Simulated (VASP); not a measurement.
**Which magnetic order does Dysprosium take?**

Aim: compare collinear orders of Dysprosium. The start is a cell from a database of measured crystal structures.

Main program and level: VASP 6.6.1; PBE, spin-polarised, from parallel moments; plane waves and PAW (Dy), in the first sound run; inputs show where later runs differ.

### 1. Starting point

The structure is hexagonal, space group P6_3/mmc (No. 194). The conventional cell has a = 3.590 Å, b = 3.590 Å, c = 5.647 Å, α = 90.00°, β = 90.00°, γ = 120.00°. Dy has 12 Dy at 3.50 to 3.59 Å nearest.

As a file:

```
Dy
1.0
     7.18060    0.00000    0.00000
    -1.79515    3.10929    0.00000
     0.00000    0.00000    5.64750
Dy
4
Direct
  0.33333 0.33333 0.75000
  0.83333 0.33333 0.75000
  0.16667 0.66667 0.25000
  0.66667 0.66667 0.25000
```

### 2. Magnetic order, start order fm, signs ++++

Each run starts from other signs of the moments at the same geometry and cutoff; gentle mixing helps it keep them. Any wave vector in a name is a fraction of the reciprocal vectors of the first cell as typed.

File INCAR:

```
SYSTEM = Dy
PREC = Accurate
ENCUT = 410
EDIFF = 1E-06
NELM = 150
ISMEAR = 0
SIGMA = 0.1
LREAL = .FALSE.
ALGO = Normal
GGA = PE
NBANDS = 58
ISPIN = 2
MAGMOM = 5 5 5 5
LASPH = .TRUE.
LMAXMIX = 6
AMIX = 0.2
BMIX = 1E-04
AMIX_MAG = 0.8
BMIX_MAG = 1E-04
LORBIT = 11
LWAVE = .FALSE.
LCHARG = .TRUE.
```

File POSCAR:

```
Dy
1.0
    7.1806000000      0.0000000000      0.0000000000
   -1.7951500000      3.1092910072      0.0000000000
    0.0000000000      0.0000000000      5.6475000000
Dy
4
Direct
    0.3333333334      0.3333333333      0.7500000000
    0.8333333334      0.3333333333      0.7500000000
    0.1666666667      0.6666666667      0.2500000000
    0.6666666667      0.6666666667      0.2500000000
```

File KPOINTS:

```
Automatic mesh
0
Gamma
6 6 3
0 0 0
```

PAW data sets: Dy (PBE family, release 64).

Run with:

```
$ mpirun -np 1 vasp_std
```

Output:

```text
[banner, memory and clock lines left out]
running    1 mpi-ranks, on    1 nodes
 distrk:  each k-point on    1 cores,    1 groups
 distr:  one band on    1 cores,    1 groups

 POSCAR found type information on POSCAR Dy
 POSCAR found :  1 types and       4 ions
 LDA part: xc-table for (Slater+PW92), standard interpolation
 POSCAR, INCAR and KPOINTS ok, starting setup
 FFT: planning ... GRIDC
 FFT: planning ... GRID_SOFT
 FFT: planning ... GRID
 WAVECAR not read
 entering main loop
       N       E                     dE             d eps       ncg     rms          rms(c)
DAV:   1     0.811992352749E+03    0.81199E+03   -0.17863E+04 10442   0.557E+03
DAV:   2     0.240086596931E+03   -0.57191E+03   -0.48044E+03 11394   0.840E+02
DAV:   3     0.253987857366E+02   -0.21469E+03   -0.20154E+03  9458   0.272E+02
DAV:   4    -0.162494631502E+02   -0.41648E+02   -0.39005E+02 12580   0.121E+02
DAV:   5    -0.261716595243E+02   -0.99222E+01   -0.95998E+01 14298   0.624E+01    0.953E+01
DAV:   6    -0.391105830226E+02   -0.12939E+02   -0.38416E+01 11088   0.152E+02    0.159E+02
DAV:   7    -0.372256220378E+02    0.18850E+01   -0.83473E+00 13618   0.208E+01    0.104E+02
DAV:   8    -0.302159273138E+02    0.70097E+01   -0.15955E+01  9236   0.439E+01    0.432E+01
DAV:   9    -0.312747577884E+02   -0.10588E+01   -0.24107E+00 14424   0.132E+01    0.412E+01
DAV:  10    -0.316398340378E+02   -0.36508E+00   -0.90714E-01 14132   0.121E+01    0.312E+01
DAV:  11    -0.316685200142E+02   -0.28686E-01   -0.16243E-01 14172   0.699E+00    0.157E+01
DAV:  12    -0.313094518992E+02    0.35907E+00   -0.47344E-01 11596   0.144E+01    0.150E+01
DAV:  13    -0.313887407119E+02   -0.79289E-01   -0.23670E-01 13104   0.658E+00    0.122E+01
DAV:  14    -0.314094825993E+02   -0.20742E-01   -0.67940E-02 13608   0.359E+00    0.743E+00
DAV:  15    -0.314302050759E+02   -0.20722E-01   -0.22959E-02 13902   0.251E+00    0.346E+00
DAV:  16    -0.314664647905E+02   -0.36260E-01   -0.17039E-02 13962   0.289E+00    0.311E+00
DAV:  17    -0.314733793337E+02   -0.69145E-02   -0.75245E-03 13866   0.115E+00    0.323E+00
DAV:  18    -0.314626379663E+02    0.10741E-01   -0.37428E-03 14052   0.563E-01    0.321E+00
DAV:  19    -0.314608809349E+02    0.17570E-02   -0.38887E-04 14656   0.119E-01    0.322E+00
DAV:  20    -0.314527774007E+02    0.81035E-02   -0.40164E-04 12840   0.627E-01    0.321E+00
DAV:  21    -0.314552023242E+02   -0.24249E-02   -0.10727E-04 11400   0.105E-01    0.317E+00
DAV:  22    -0.314541884337E+02    0.10139E-02   -0.26902E-05 11416   0.151E-01    0.316E+00
DAV:  23    -0.314594193598E+02   -0.52309E-02   -0.10667E-04 12006   0.351E-01    0.316E+00
DAV:  24    -0.314607736694E+02   -0.13543E-02   -0.11731E-03 12460   0.131E+00    0.447E+00
DAV:  25    -0.314700899044E+02   -0.93162E-02   -0.53172E-03 12560   0.332E+00    0.915E+00
DAV:  26    -0.314717426026E+02   -0.16527E-02   -0.17790E-03 13342   0.415E-01    0.938E+00
DAV:  27    -0.314732350273E+02   -0.14924E-02   -0.19317E-04 14452   0.366E-01    0.964E+00
DAV:  28    -0.314595346212E+02    0.13700E-01   -0.12456E-03 12818   0.136E+00    0.877E+00
DAV:  29    -0.314411002099E+02    0.18434E-01   -0.26751E-03 12724   0.183E+00    0.930E+00
DAV:  30    -0.314045164237E+02    0.36584E-01   -0.17882E-02 12072   0.462E+00    0.793E+00
[...]
DAV:  49    -0.314271288380E+02   -0.73212E-04   -0.56925E-05 11468   0.199E-01    0.909E-01
DAV:  50    -0.314270310400E+02    0.97798E-04   -0.54894E-05 10502   0.327E-01    0.804E-01
DAV:  51    -0.314270912729E+02   -0.60233E-04   -0.20889E-04 11196   0.519E-01    0.653E-01
DAV:  52    -0.314270954744E+02   -0.42015E-05   -0.69595E-05 12368   0.204E-01    0.621E-01
DAV:  53    -0.314271681169E+02   -0.72643E-04   -0.28792E-05 11022   0.131E-01    0.578E-01
DAV:  54    -0.314271278043E+02    0.40313E-04   -0.84192E-06  9830   0.726E-02    0.486E-01
DAV:  55    -0.314270971105E+02    0.30694E-04   -0.49209E-06  4278   0.132E-01    0.450E-01
DAV:  56    -0.314270139986E+02    0.83112E-04   -0.61114E-05  9678   0.361E-01    0.338E-01
DAV:  57    -0.314270643790E+02   -0.50380E-04   -0.19879E-05 10608   0.105E-01    0.221E-01
DAV:  58    -0.314270756601E+02   -0.11281E-04   -0.69457E-06  7260   0.960E-02    0.205E-01
DAV:  59    -0.314270772884E+02   -0.16283E-05   -0.18912E-06  5716   0.302E-02    0.183E-01
DAV:  60    -0.314270771533E+02    0.13514E-06   -0.80969E-07  4354   0.250E-02
   1 F= -.31427077E+02 E0= -.31364082E+02  d E =-.125990E+00  mag=    19.5949
```

It took 12 min on 1 MPI rank of Intel Xeon 6975P-C (Granite Rapids), shared host; peak memory 0.41 GiB.

The logs omit lines about the potential files and the build; timing stands in the text.

From OUTCAR (step 2):

```text
ion  position               nearest neighbor table
   1  0.333  0.333  0.750-   3 3.50   3 3.50   4 3.50   4 3.50   3 3.50   3 3.50
   2  0.833  0.333  0.750-   4 3.50   4 3.50   3 3.50   3 3.50   4 3.50   4 3.50
   3  0.167  0.667  0.250-   1 3.50   1 3.50   2 3.50   2 3.50   1 3.50   1 3.50
   4  0.667  0.667  0.250-   2 3.50   2 3.50   1 3.50   1 3.50   2 3.50   2 3.50

  LATTYP: Found a simple orthorhombic cell.
 ALAT       =     3.5903000000
 B/A-ratio  =     1.5729883297
 C/A-ratio  =     1.7320508076

 Subroutine GETGRP returns: Found  8 space group operations
 (whereof  4 operations were pure point group operations)

The static configuration has the point symmetry C_2h.
 The point group associated with its full space group is D_2h.

 Found     32 irreducible k-points:

   k-points           NKPTS =     32   k-points in BZ     NKDIM =     32   number of bands    NBANDS=     58

   dimension x,y,z NGX =    48 NGY =   24 NGZ =   40
   dimension x,y,z NGXF=    96 NGYF=   48 NGZF=   80

   ENCUT  =  410.0 eV  30.13 Ry    5.49 a.u.  11.86  5.93  9.32*2*pi/ulx,y,z

   NELECT =      80.0000    total number of electrons

 k-points in reciprocal lattice and weights: Automatic mesh
   0.00000000  0.00000000  0.00000000       0.009
   0.16666667  0.00000000  0.00000000       0.019
   0.33333333  0.00000000  0.00000000       0.019
   0.50000000  0.00000000  0.00000000       0.009
   0.00000000  0.16666667  0.00000000       0.037
   0.16666667  0.16666667  0.00000000       0.037
   0.33333333  0.16666667  0.00000000       0.019
  -0.16666667  0.16666667  0.00000000       0.019
   0.00000000  0.33333333  0.00000000       0.037
[...]
0.33333333  0.50000000  0.33333333       0.037
   0.50000000  0.50000000  0.33333333       0.019

 average (electrostatic) potential at core
       1 -39.6807       2 -39.6807       3 -39.6807       4 -39.6807

 E-fermi :   2.7343

 spin component 1
 k-point     1 :       0.0000    0.0000    0.0000
  band No.  band energies     occupation
    ...
     45       0.1855      1.00000
     46       0.6443      1.00000
     47       0.8763      1.00000
     48       1.4434      1.00000
     49       1.8331      1.00000
     50       2.8599      0.03781
     51       3.9936      0.00000
     52       4.3403      0.00000
     53       4.3600      0.00000
     54       4.7576      0.00000
    ...

 k-point     2 :       0.1667    0.0000    0.0000
  band No.  band energies     occupation
    ...
     45       0.1770      1.00000
     46       0.5394      1.00000
     47       0.8050      1.00000
     48       1.5991      1.00000
     49       1.9468      1.00000
     50       2.9092      0.00668
     51       3.8021      0.00000
     52       4.3642      0.00000
     53       4.4150      0.00000
     54       4.4228      0.00000
    ...

 k-point     3 :       0.3333    0.0000    0.0000
  band No.  band energies     occupation
    ...
     45       0.1436      1.00000
     46       0.1501      1.00000
     47       1.2378      1.00000
     48       1.8090      1.00000
     49       2.2726      1.00000
     50       3.0442      0.00001
     51       3.3254      0.00000
     52       3.7742      0.00000
     53       4.5777      0.00000
     54       4.6065      0.00000
    ...

 k-point     4 :       0.5000    0.0000    0.0000
  band No.  band energies     occupation
    ...
     44       0.1016      1.00000
     45       0.1157      1.00000
     46       0.1157      1.00000
     47       1.7130      1.00000
     48       1.7130      1.00000
     49       2.7627      0.34359
     50       2.7627      0.34359
     51       3.2837      0.00000
     52       3.2837      0.00000
     53       4.4915      0.00000
    ...

 k-point     5 :       0.0000    0.1667    0.0000
  band No.  band energies     occupation
    ...
     46       0.9643      1.00000
     47       1.2390      1.00000
     48       1.9814      1.00000
     49       2.0233      1.00000
     50       2.6655      0.83455
     51       3.3250      0.00000
     52       3.7757      0.00000
     53       4.0325      0.00000
     54       4.4227      0.00000
     55       4.8487      0.00000
    ...

 k-point     6 :       0.1667    0.1667    0.0000
  band No.  band energies     occupation
    ...
     46       0.2526      1.00000
     47       1.6049      1.00000
     48       2.2227      1.00000
     49       2.2356      1.00000
     50       2.7040      0.66594
     51       2.9774      0.00029
     52       3.3854      0.00000
     53       4.1140      0.00000
     54       4.5392      0.00000
     55       4.5912      0.00000
    ...

  Total        0.1608925      0.1750847      1.4788565     -0.0122908      0.0000000      0.0000000
  in kB        2.0444103      2.2247462     18.7913624     -0.1561755      0.0000000      0.0000000
  external PRESSURE =       7.6868397 kB  Pullay stress =       0.0000000 kB

  energy-cutoff  :      410.00
  volume of cell :      126.09
      direct lattice vectors                 reciprocal lattice vectors
     7.180600000  0.000000000  0.000000000     0.139264128  0.080404182  0.000000000
    -1.795150000  3.109291007  0.000000000     0.000000000  0.321616728  0.000000000
     0.000000000  0.000000000  5.647500000     0.000000000  0.000000000  0.177069500

 POSITION                                       TOTAL-FORCE (eV/Angst)
 -----------------------------------------------------------------------------------
      1.79515      1.03643      4.23562         0.011862      0.006849      0.000000
      5.38545      1.03643      4.23562         0.011862      0.006849      0.000000
      0.00000      2.07286      1.41187        -0.011862     -0.006849     -0.000000
      3.59030      2.07286      1.41187        -0.011862     -0.006849     -0.000000
 -----------------------------------------------------------------------------------
    total drift:                               -0.000001      0.000002     -0.000001

  FREE ENERGIE OF THE ION-ELECTRON SYSTEM (eV)
  ---------------------------------------------------
  free  energy   TOTEN  =       -31.4270771533 eV

  energy  without entropy=      -31.3010872448  energy(sigma->0) =      -31.36408220

 total charge
# of ion       s       p       d       f       tot
--------------------------------------------------
    1        2.166   5.799   0.539   9.257  17.762
    2        2.166   5.799   0.539   9.257  17.762
    3        2.166   5.799   0.539   9.257  17.762
    4        2.166   5.799   0.539   9.257  17.762
--------------------------------------------------
tot          8.665  23.198   2.156  37.027  71.046

 magnetization (x)
# of ion       s       p       d       f       tot
--------------------------------------------------
    1        0.010  -0.043   0.108   4.598   4.673
    2        0.010  -0.043   0.108   4.598   4.673
    3        0.010  -0.043   0.108   4.598   4.673
    4        0.010  -0.043   0.108   4.598   4.673
--------------------------------------------------
tot          0.039  -0.170   0.431  18.392  18.692

[... 6 further parts left out ...]
```

The magnetic state follows from one typed start and may not be the lowest. The k-mesh is coarse for a metal.

Numbers from this step:

* electronic cycles: 60
* electrons: 80
* free energy (TOTEN): -31.43 eV
* energy at zero smearing: -31.36 eV
* Fermi energy: 2.734 eV
* moment of the cell, from the last line of the log: 19.59 μB
* metallic: yes

Spin moment in the PAW sphere by atom:

```
atom  spin moment in the PAW sphere (μB)
 Dy1                                4.67
 Dy2                                4.67
 Dy3                                4.67
 Dy4                                4.67
```

Spin density in the ac plane at fractional y = 0.333, with atoms of Dy within 0.2 Å of it.

Values in e/Å³, 8 rows by 16 columns, each cell a mean:
```
0.0 0.0 0.0 0.0 0.1 0.2 0.1 0.0 0.0 0.0 0.0 0.0 0.1 0.2 0.1 0.0
0.0 0.0 0.0 0.2 2.4 5.0 2.8 0.3 0.0 0.0 0.0 0.2 2.4 5.0 2.8 0.3
0.0 0.0 0.0 0.1 1.6 3.3 1.8 0.2 0.0 0.0 0.0 0.1 1.6 3.3 1.8 0.2
0.0 0.0 0.0 0.0 0.0 0.0 0.0 0.0 0.0 0.0 0.0 0.0 0.0 0.0 0.0 0.0
0.0 0.0 0.0 0.0 0.0 0.0 0.0 0.0 0.0 0.0 0.0 0.0 0.0 0.0 0.0 0.0
0.0 0.0 0.0 0.0 0.0 0.0 0.0 0.0 0.0 0.0 0.0 0.0 0.0 0.0 0.0 0.0
0.0 0.0 0.0 0.0 0.0 0.0 0.0 0.0 0.0 0.0 0.0 0.0 0.0 0.0 0.0 0.0
0.0 0.0 0.0 0.0 0.0 0.0 0.0 0.0 0.0 0.0 0.0 0.0 0.0 0.0 0.0 0.0
```
Columns run along a (7.2 Å), rows up along c (5.6 Å). Atoms in or near the plane, at fractional coordinates: Dy at (0.33, 0.75), Dy at (0.83, 0.75).

Valence density in the ac plane at fractional y = 0.333, with atoms of Dy within 0.2 Å of it. It is the smooth field of the valence electrons, not physical close to the nuclei.

Ten steps, logarithmic in the rise over the least value, from '_' (0 e/Å³) to '@' (15 e/Å³), each cell a mean:
```
__________..::::..____________..::::..__
________::==****==::________::==****==::
______..==##@@@@##--______..==##@@@@##--
..____..==%%@@@@%%==..____..==%%@@@@%%==
______..==##@@@@##--______..==##@@@@##--
________::==****==::________::==****==::
__________..::::..____________..::::..__
________________________________________
________________________________________
........____________........____________
..::::..____________..::::..____________
..::::..____________..::::..____________
........____________........____________
________________________________________
________________________________________
```
Columns run along a (7.2 Å), rows up along c (5.6 Å). Atoms in or near the plane, at fractional coordinates: Dy at (0.33, 0.75), Dy at (0.83, 0.75).

The largest moment at the end is 4.67 μB, and the moments of the cell sum to 19.59 μB.

[end of part 1 of 3]

[Lines on the potential files, build, host, timing and source positions are cut from VASP's logs without a mark.]

[Logs are printed without paths, hosts, clocks, repeated set-up lines and the standing remarks that a program may print on its own settings, such as how far it seeks lower states.]

[Hosts, paths, dates, database ids (printed as entryN), source tags and the programs' standing remarks are cut or masked in the printed files.]

[Runs that stopped without an error message from VASP are left out.]

[In band tables of VASP the shares of atoms and orbitals are scaled to a sum of 1 inside the atoms' spheres.]
